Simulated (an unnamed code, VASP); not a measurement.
## AlRu: VASP beside the unnamed code

One calculation is typed for both programs; each brings its own data sets. How far apart do they land? The cell is taken from a series of runs on this material, whose earlier steps may have relaxed, scaled, displaced or heated it; both programs get it as it stands.

Method: plane waves, with VASP 6.6.1 beside it; LDA, in the unnamed code.

### Step 1. The structure

The structure is orthorhombic, space group Cmmm (No. 65). The conventional cell has a = 4.162 Å, b = 4.302 Å, c = 2.920 Å, α = 90.00°, β = 90.00°, γ = 90.00°. Nearest to Al lie 8 Ru at 2.54 to 2.60 Å. Nearest to Ru lie 8 Al at 2.54 to 2.60 Å. Farther neighbours are not listed.

### Step 2. VASP: zone-centre phonons, LDA

Second derivatives magnify differences that forces hide, and they need a tight electronic threshold.

Lines of VASP's logs that name or quote its potential files are left out.

File INCAR:

```
SYSTEM = AlRu
PREC = Accurate
ENCUT = 500
EDIFF = 1E-08
NELM = 120
ISMEAR = 1
SIGMA = 0.2
LREAL = .FALSE.
ALGO = Normal
GGA = CA
NBANDS = 14
LASPH = .TRUE.
LORBIT = 11
LWAVE = .FALSE.
LCHARG = .FALSE.
ISIF = 2
IBRION = 8
GGA_COMPAT = .FALSE.
KPAR = 2
```

File POSCAR:

```
AlRu
1.0
    2.9924416554      0.0498058579      0.0000000000
    0.0498058579      2.9924416554      0.0000000000
    0.0000000000      0.0000000000      2.9198624018
Al Ru
1 1
Direct
    0.0000000000      0.0000000000      0.0000000000
    0.5000000000      0.5000000000      0.5000000000
```

File KPOINTS:

```
Automatic mesh
0
Gamma
16 16 16
0 0 0
```

The projector-augmented-wave data sets are Al and Ru_pv (LDA family, release 64).

Started as:

```bash
$ mpirun -np 2 vasp_std
```

Numbers of over 12 decimals in the logs are rounded to 6 here.

The log of the run:

```text
[banner, memory and clock lines left out]
running    2 mpi-ranks, on    1 nodes
 distrk:  each k-point on    1 cores,    2 groups
 distr:  one band on    1 cores,    1 groups

 POSCAR found type information on POSCAR AlRu
 POSCAR found :  2 types and       2 ions
 LDA part: xc-table for (Slater(with rela. corr.)+CA(PZ))
 , standard interpolation
 POSCAR, INCAR and KPOINTS ok, starting setup
 FFT: planning ... GRIDC
 FFT: planning ... GRID_SOFT
 FFT: planning ... GRID
 WAVECAR not read
 entering main loop
       N       E                     dE             d eps       ncg     rms          rms(c)
DAV:   1     0.111688103697E+03    0.11169E+03   -0.92671E+03 19068   0.110E+03
DAV:   2    -0.149499190341E+02   -0.12664E+03   -0.12085E+03 20448   0.316E+02
DAV:   3    -0.168407861069E+02   -0.18909E+01   -0.18803E+01 22446   0.408E+01
DAV:   4    -0.168552771360E+02   -0.14491E-01   -0.14487E-01 23730   0.361E+00
DAV:   5    -0.168555068479E+02   -0.22971E-03   -0.22969E-03 23402   0.375E-01    0.130E+01
DAV:   6    -0.162557893772E+02    0.59972E+00   -0.25847E+00 19254   0.185E+01    0.243E+00
DAV:   7    -0.161808243260E+02    0.74965E-01   -0.21330E-01 19530   0.548E+00    0.224E+00
DAV:   8    -0.161605784352E+02    0.20246E-01   -0.22803E-02 23058   0.116E+00    0.204E-01
DAV:   9    -0.161604110672E+02    0.16737E-03   -0.73949E-04 23234   0.164E-01    0.130E-01
DAV:  10    -0.161603911409E+02    0.19926E-04   -0.42594E-05 22358   0.779E-02    0.131E-02
DAV:  11    -0.161603899510E+02    0.11900E-05   -0.49099E-06 23704   0.272E-02    0.775E-03
DAV:  12    -0.161603898547E+02    0.96297E-07   -0.18444E-07 23016   0.467E-03    0.122E-03
DAV:  13    -0.161603898493E+02    0.53585E-08   -0.77756E-09 17504   0.106E-03
   1 F= -.16160390E+02 E0= -.16159948E+02  d E =-.132673E-02
 Linear response reoptimize wavefunctions to high precision
DAV:   1    -0.161603898493E+02    0.15916E-10   -0.70185E-10 18212   0.271E-04
 Linear response DOF=           4
 Linear response progress:
  Degree of freedom:   1/  4
       N       E                     dE             d eps       ncg     rms          rms(c)
RMM:   1    -0.681520808206E-02   -0.68152E-02    0.48948E-03 60664   0.115E+00
RMM:   2    -0.629782160810E-02    0.51739E-03   -0.42765E-04 49008   0.152E-01    0.639E-02
RMM:   3    -0.622482806548E-02    0.72994E-04   -0.19879E-04 48114   0.852E-02    0.297E-02
RMM:   4    -0.628943413146E-02   -0.64606E-04   -0.97918E-05 51464   0.562E-02    0.733E-03
RMM:   5    -0.629103986210E-02   -0.16057E-05   -0.30093E-06 49571   0.161E-02    0.202E-03
RMM:   6    -0.629504516664E-02   -0.40053E-05   -0.33241E-07 55909   0.453E-03    0.792E-04
RMM:   7    -0.629327381098E-02    0.17714E-05   -0.34733E-08 53735   0.135E-03    0.114E-04
RMM:   8    -0.629341037694E-02   -0.13657E-06   -0.69663E-09 56425   0.348E-04    0.849E-05
RMM:   9    -0.629348050797E-02   -0.70131E-07   -0.13558E-09 60065   0.107E-04    0.239E-05
RMM:  10    -0.629349347289E-02   -0.12965E-07   -0.22304E-09 59014   0.468E-05    0.482E-06
RMM:  11    -0.629350038262E-02   -0.69097E-08   -0.13544E-09 62466   0.288E-05    0.244E-06
 first order change of Fermi-energy   0.15016E-03
 force on displaced ion       1 direction 1 :  -8.063   1.209   0.000
 Linear response progress:
  Degree of freedom:   2/  4
       N       E                     dE             d eps       ncg     rms          rms(c)
RMM:   1    -0.630969831273E-02   -0.63097E-02    0.29425E-03 34141   0.107E+00
RMM:   2    -0.584320741782E-02    0.46649E-03   -0.35991E-04 27314   0.139E-01    0.597E-02
RMM:   3    -0.579078537755E-02    0.52422E-04   -0.15159E-04 26996   0.757E-02    0.287E-02
RMM:   4    -0.585212804750E-02   -0.61343E-04   -0.81019E-05 28778   0.519E-02    0.684E-03
RMM:   5    -0.585456551669E-02   -0.24375E-05   -0.22814E-06 27822   0.142E-02    0.175E-03
RMM:   6    -0.585728713217E-02   -0.27216E-05   -0.19041E-07 31712   0.370E-03    0.685E-04
RMM:   7    -0.585598147345E-02    0.13057E-05   -0.19636E-08 29763   0.109E-03    0.988E-05
RMM:   8    -0.585610024018E-02   -0.11877E-06   -0.34732E-09 31460   0.293E-04    0.699E-05
RMM:   9    -0.585618925195E-02   -0.89012E-07   -0.12829E-09 33349   0.916E-05    0.172E-05
RMM:  10    -0.585618963783E-02   -0.38588E-09   -0.11317E-09 32977   0.383E-05    0.251E-06
 first order change of Fermi-energy  -0.21020E-03
 force on displaced ion       1 direction 3 :   0.000   0.000  -7.814
 Linear response progress:
  Degree of freedom:   3/  4
       N       E                     dE             d eps       ncg     rms          rms(c)
RMM:   1    -0.532713439822E+00   -0.53271E+00    0.42193E+00 33865   0.644E+01
RMM:   2    -0.643120241969E+00   -0.11041E+00   -0.12189E-01 48418   0.311E+00    0.159E-01
RMM:   3    -0.643385560410E+00   -0.26532E-03   -0.21638E-03 56912   0.363E-01    0.900E-02
RMM:   4    -0.642963529035E+00    0.42203E-03   -0.22599E-04 57852   0.139E-01    0.204E-02
RMM:   5    -0.642892060370E+00    0.71469E-04   -0.18393E-05 62009   0.356E-02    0.105E-02
RMM:   6    -0.642832455476E+00    0.59605E-04   -0.18746E-06 62521   0.108E-02    0.692E-04
RMM:   7    -0.642834478067E+00   -0.20226E-05   -0.33707E-07 66022   0.249E-03    0.398E-04
RMM:   8    -0.642837270862E+00   -0.27928E-05   -0.16010E-07 65525   0.943E-04    0.120E-04
RMM:   9    -0.642838647915E+00   -0.13771E-05   -0.18541E-07 67293   0.517E-04    0.357E-05
RMM:  10    -0.642839178943E+00   -0.53103E-06   -0.98921E-08 70884   0.326E-04    0.103E-05
RMM:  11    -0.642839229585E+00   -0.50642E-07   -0.91107E-08 72262   0.229E-04    0.561E-06
RMM:  12    -0.642839212276E+00    0.17309E-07   -0.60454E-08 75104   0.191E-04    0.175E-06
RMM:  13    -0.642839175639E+00    0.36637E-07   -0.51384E-08 78557   0.167E-04    0.986E-07
RMM:  14    -0.642839171068E+00    0.45711E-08   -0.45024E-08 77839   0.155E-04    0.363E-07
 first order change of Fermi-energy  -0.41889E-03
 force on displaced ion       2 direction 1 :  -8.064   1.210   0.000
 Linear response progress:
  Degree of freedom:   4/  4
       N       E                     dE             d eps       ncg     rms          rms(c)
RMM:   1    -0.529916241181E+00   -0.52992E+00    0.41096E+00 19248   0.640E+01
RMM:   2    -0.638268238168E+00   -0.10835E+00   -0.11911E-01 27356   0.305E+00    0.152E-01
RMM:   3    -0.638435351086E+00   -0.16711E-03   -0.21415E-03 31895   0.356E-01    0.857E-02
RMM:   4    -0.637931232292E+00    0.50412E-03   -0.21458E-04 32254   0.135E-01    0.204E-02
RMM:   5    -0.637862877883E+00    0.68354E-04   -0.16767E-05 34100   0.340E-02    0.928E-03
RMM:   6    -0.637818358388E+00    0.44519E-04   -0.18324E-06 34965   0.100E-02    0.879E-04
RMM:   7    -0.637819812435E+00   -0.14540E-05   -0.37216E-07 35845   0.235E-03    0.413E-04
RMM:   8    -0.637821647501E+00   -0.18351E-05   -0.19194E-07 37271   0.931E-04    0.158E-04
RMM:   9    -0.637822317874E+00   -0.67037E-06   -0.13501E-07 36500   0.521E-04    0.692E-05
RMM:  10    -0.637823588094E+00   -0.12702E-05   -0.49188E-08 38256   0.343E-04    0.778E-06
RMM:  11    -0.637823493573E+00    0.94521E-07   -0.63972E-08 41328   0.220E-04    0.382E-06
RMM:  12    -0.637823427094E+00    0.66479E-07   -0.45482E-08 40492   0.182E-04    0.145E-06
RMM:  13    -0.637823400122E+00    0.26972E-07   -0.39846E-08 40929   0.160E-04    0.110E-06
RMM:  14    -0.637823407011E+00   -0.68892E-08   -0.33985E-08 41036   0.147E-04    0.629E-07
 first order change of Fermi-energy   0.21572E-02
 force on displaced ion       2 direction 3 :  -0.000   0.000  -7.828
 Linear response finished
```

From OUTCAR (step 2):

```text
ion  position               nearest neighbor table
   1  0.000  0.000  0.000-   2 2.54   2 2.54   2 2.54   2 2.54   2 2.60   2 2.60   2 2.60   2 2.60

  LATTYP: Found a base centered orthorhombic cell.
 ALAT       =     4.1615154539
 B/A-ratio  =     1.0338511874
 C/A-ratio  =     0.7016344008

 Subroutine GETGRP returns: Found  8 space group operations
 (whereof  8 operations were pure point group operations)

The static configuration has the point symmetry D_2h.

 Found    657 irreducible k-points:

   k-points           NKPTS =    657   k-points in BZ     NKDIM =    657   number of bands    NBANDS=     14

   dimension x,y,z NGX =    24 NGY =   24 NGZ =   24
   dimension x,y,z NGXF=    48 NGYF=   48 NGZF=   48

   ENCUT  =  500.0 eV  36.75 Ry    6.06 a.u.   5.46  5.46  5.32*2*pi/ulx,y,z

   NELECT =      17.0000    total number of electrons

 k-points in reciprocal lattice and weights: Automatic mesh
   0.00000000  0.00000000  0.00000000       0.000
   0.06250000  0.00000000  0.00000000       0.001
   0.12500000  0.00000000  0.00000000       0.001
   0.18750000  0.00000000  0.00000000       0.001
   0.25000000  0.00000000  0.00000000       0.001
   0.31250000  0.00000000  0.00000000       0.001
   0.37500000  0.00000000  0.00000000       0.001
   0.43750000  0.00000000  0.00000000       0.001
   0.50000000  0.00000000  0.00000000       0.000
[...]
-0.43750000  0.43750000  0.50000000       0.000
   0.50000000  0.50000000  0.50000000       0.000

 average (electrostatic) potential at core
       1 -66.4510       2 -68.1036

  Total       -0.6310991     -0.6310991      0.0975322     -0.7291106      0.0000000      0.0000000
  in kB      -38.6825132    -38.6825132      5.9781282    -44.6900190      0.0000000      0.0000000
  external PRESSURE =     -23.7956327 kB  Pullay stress =       0.0000000 kB

  energy-cutoff  :      500.00
  volume of cell :       26.14
      direct lattice vectors                 reciprocal lattice vectors
     2.992441655  0.049805858  0.000000000     0.334267869 -0.005563516  0.000000000
     0.049805858  2.992441655  0.000000000    -0.005563516  0.334267869  0.000000000
     0.000000000  0.000000000  2.919862402     0.000000000  0.000000000  0.342481892

 POSITION                                       TOTAL-FORCE (eV/Angst)
 -----------------------------------------------------------------------------------
      0.00000      0.00000      0.00000         0.000000      0.000000      0.000000
      1.52112      1.52112      1.45993        -0.000000      0.000000      0.000000
 -----------------------------------------------------------------------------------
    total drift:                                0.000000     -0.000000     -0.000000

 Eigenvectors and eigenvalues of the dynamical matrix
 ----------------------------------------------------

   1 f  =   10.315797 THz    64.816064 2PiTHz  344.097951 cm-1    42.662689 meV
             X         Y         Z           dx          dy          dz
      0.000000  0.000000  0.000000    -0.628195    0.628195    0.000000
      1.521124  1.521124  1.459931     0.324609   -0.324609    0.000000

   2 f  =    9.471376 THz    59.510411 2PiTHz  315.931097 cm-1    39.170446 meV
             X         Y         Z           dx          dy          dz
      0.000000  0.000000  0.000000     0.000000    0.000000    0.888255
      1.521124  1.521124  1.459931     0.000000    0.000000   -0.459351

   3 f  =    8.868848 THz    55.724616 2PiTHz  295.832928 cm-1    36.678592 meV
             X         Y         Z           dx          dy          dz
      0.000000  0.000000  0.000000    -0.628201   -0.628201    0.000000
      1.521124  1.521124  1.459931     0.324597    0.324597    0.000000

   4 f/i=    0.000235 THz     0.001479 2PiTHz    0.007853 cm-1     0.000974 meV
             X         Y         Z           dx          dy          dz
      0.000000  0.000000  0.000000     0.324597    0.324597    0.000000
      1.521124  1.521124  1.459931     0.628201    0.628201    0.000000

   5 f/i=    0.000471 THz     0.002961 2PiTHz    0.015720 cm-1     0.001949 meV
             X         Y         Z           dx          dy          dz
      0.000000  0.000000  0.000000    -0.324609    0.324609    0.000000
      1.521124  1.521124  1.459931    -0.628195    0.628195    0.000000

   6 f/i=    0.003458 THz     0.021724 2PiTHz    0.115331 cm-1     0.014299 meV
             X         Y         Z           dx          dy          dz
      0.000000  0.000000  0.000000     0.000000    0.000000   -0.459351
      1.521124  1.521124  1.459931     0.000000    0.000000   -0.888255

 ELASTIC MODULI CONTR FROM IONIC RELAXATION (kBar)
 Direction    XX          YY          ZZ          XY          YZ          ZX
 --------------------------------------------------------------------------------
 XX           0.0000      0.0000      0.0000      0.0000      0.0000      0.0000
 YY           0.0000      0.0000      0.0000      0.0000      0.0000      0.0000
 ZZ           0.0000      0.0000      0.0000      0.0000      0.0000      0.0000
 XY           0.0000      0.0000      0.0000      0.0000      0.0000      0.0000
 YZ           0.0000      0.0000      0.0000      0.0000      0.0000      0.0000
 ZX           0.0000      0.0000      0.0000      0.0000      0.0000      0.0000
 --------------------------------------------------------------------------------
```

[end of part 1 of 2]

[Lines on the potential files, build, host, timing and source positions are cut from VASP's logs without a mark.]

[Logs are printed without paths, hosts, clocks, repeated set-up lines and the standing remarks that a program may print on its own settings, such as how far it seeks lower states.]

[Hosts, paths, dates, database ids (printed as entryN), source tags and the programs' standing remarks are cut or masked in the printed files.]

[VASP runs that did not converge can be left out without a line of their own.]
